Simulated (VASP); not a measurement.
# BaCd2P2: single point with PBE

BaCd2P2, a slab with vacuum:

```
Cd P Ba
1.0
     4.43720    0.00000    0.00000
    -2.21860    3.84273    0.00000
     0.00000    0.00000   28.24509
Cd P Ba
4 4 2
Direct
  0.33333 0.66667 0.26553
  0.66667 0.33333 0.46487
  0.33333 0.66667 0.53513
  0.66667 0.33333 0.73447
  0.66667 0.33333 0.29283
  0.33333 0.66667 0.43757
  0.66667 0.33333 0.56243
  0.33333 0.66667 0.70717
  0.00000 0.00000 0.36520
  0.00000 0.00000 0.63480
```

The cell isn't the ideal one: the (0 0 1) slab of BaCd2P2, cut from the database cell, not relaxed.

* Program: VASP 6.6.1
* Task: single point
* Functional: PBE
* Potentials or basis: VASP PAW PBE potentials, release 64 (Cd, P, Ba_sv)
* Cutoff: 520 eV
* k mesh: 7 × 7 × 1
* Occupations: fermi-dirac, width 0.05 eV
* Spin: no spin polarisation
* Dipole correction: yes
* Further INCAR settings: ALGO = Normal; EDIFF = 1e-07; NBANDS = 55

| Property | Result |
| --- | --- |
| Largest force | 0.604 eV/Å |
| Band gap on the k mesh | 0.63 eV, direct |

Forces in eV/Å, atoms in the order of the input:
```
Cd   0.000  0.000  0.597
Cd   0.000  0.000 -0.039
Cd   0.000  0.000  0.039
Cd   0.000  0.000 -0.597
P    0.000  0.000 -0.604
P    0.000  0.000 -0.119
P    0.000  0.000  0.119
P    0.000  0.000  0.604
Ba   0.000  0.000 -0.007
Ba   0.000  0.000  0.007
```

Levels at points of the mesh, in eV from the valence-band top:
```csv
k point,band 42,band 43,band 44,band 45,band 46,band 47
"(0.00, 0.00, 0.00)",-0.24,0.00,0.00,0.63,0.80,1.27
```

Wall time 5.9 min on 1 thread of Intel(R) Xeon(R) 6975P-C (Granite Rapids), with other jobs on the host, peak memory 0.7 GiB.

Caveat: spin-orbit coupling is left out, which moves the levels of the heavy elements.
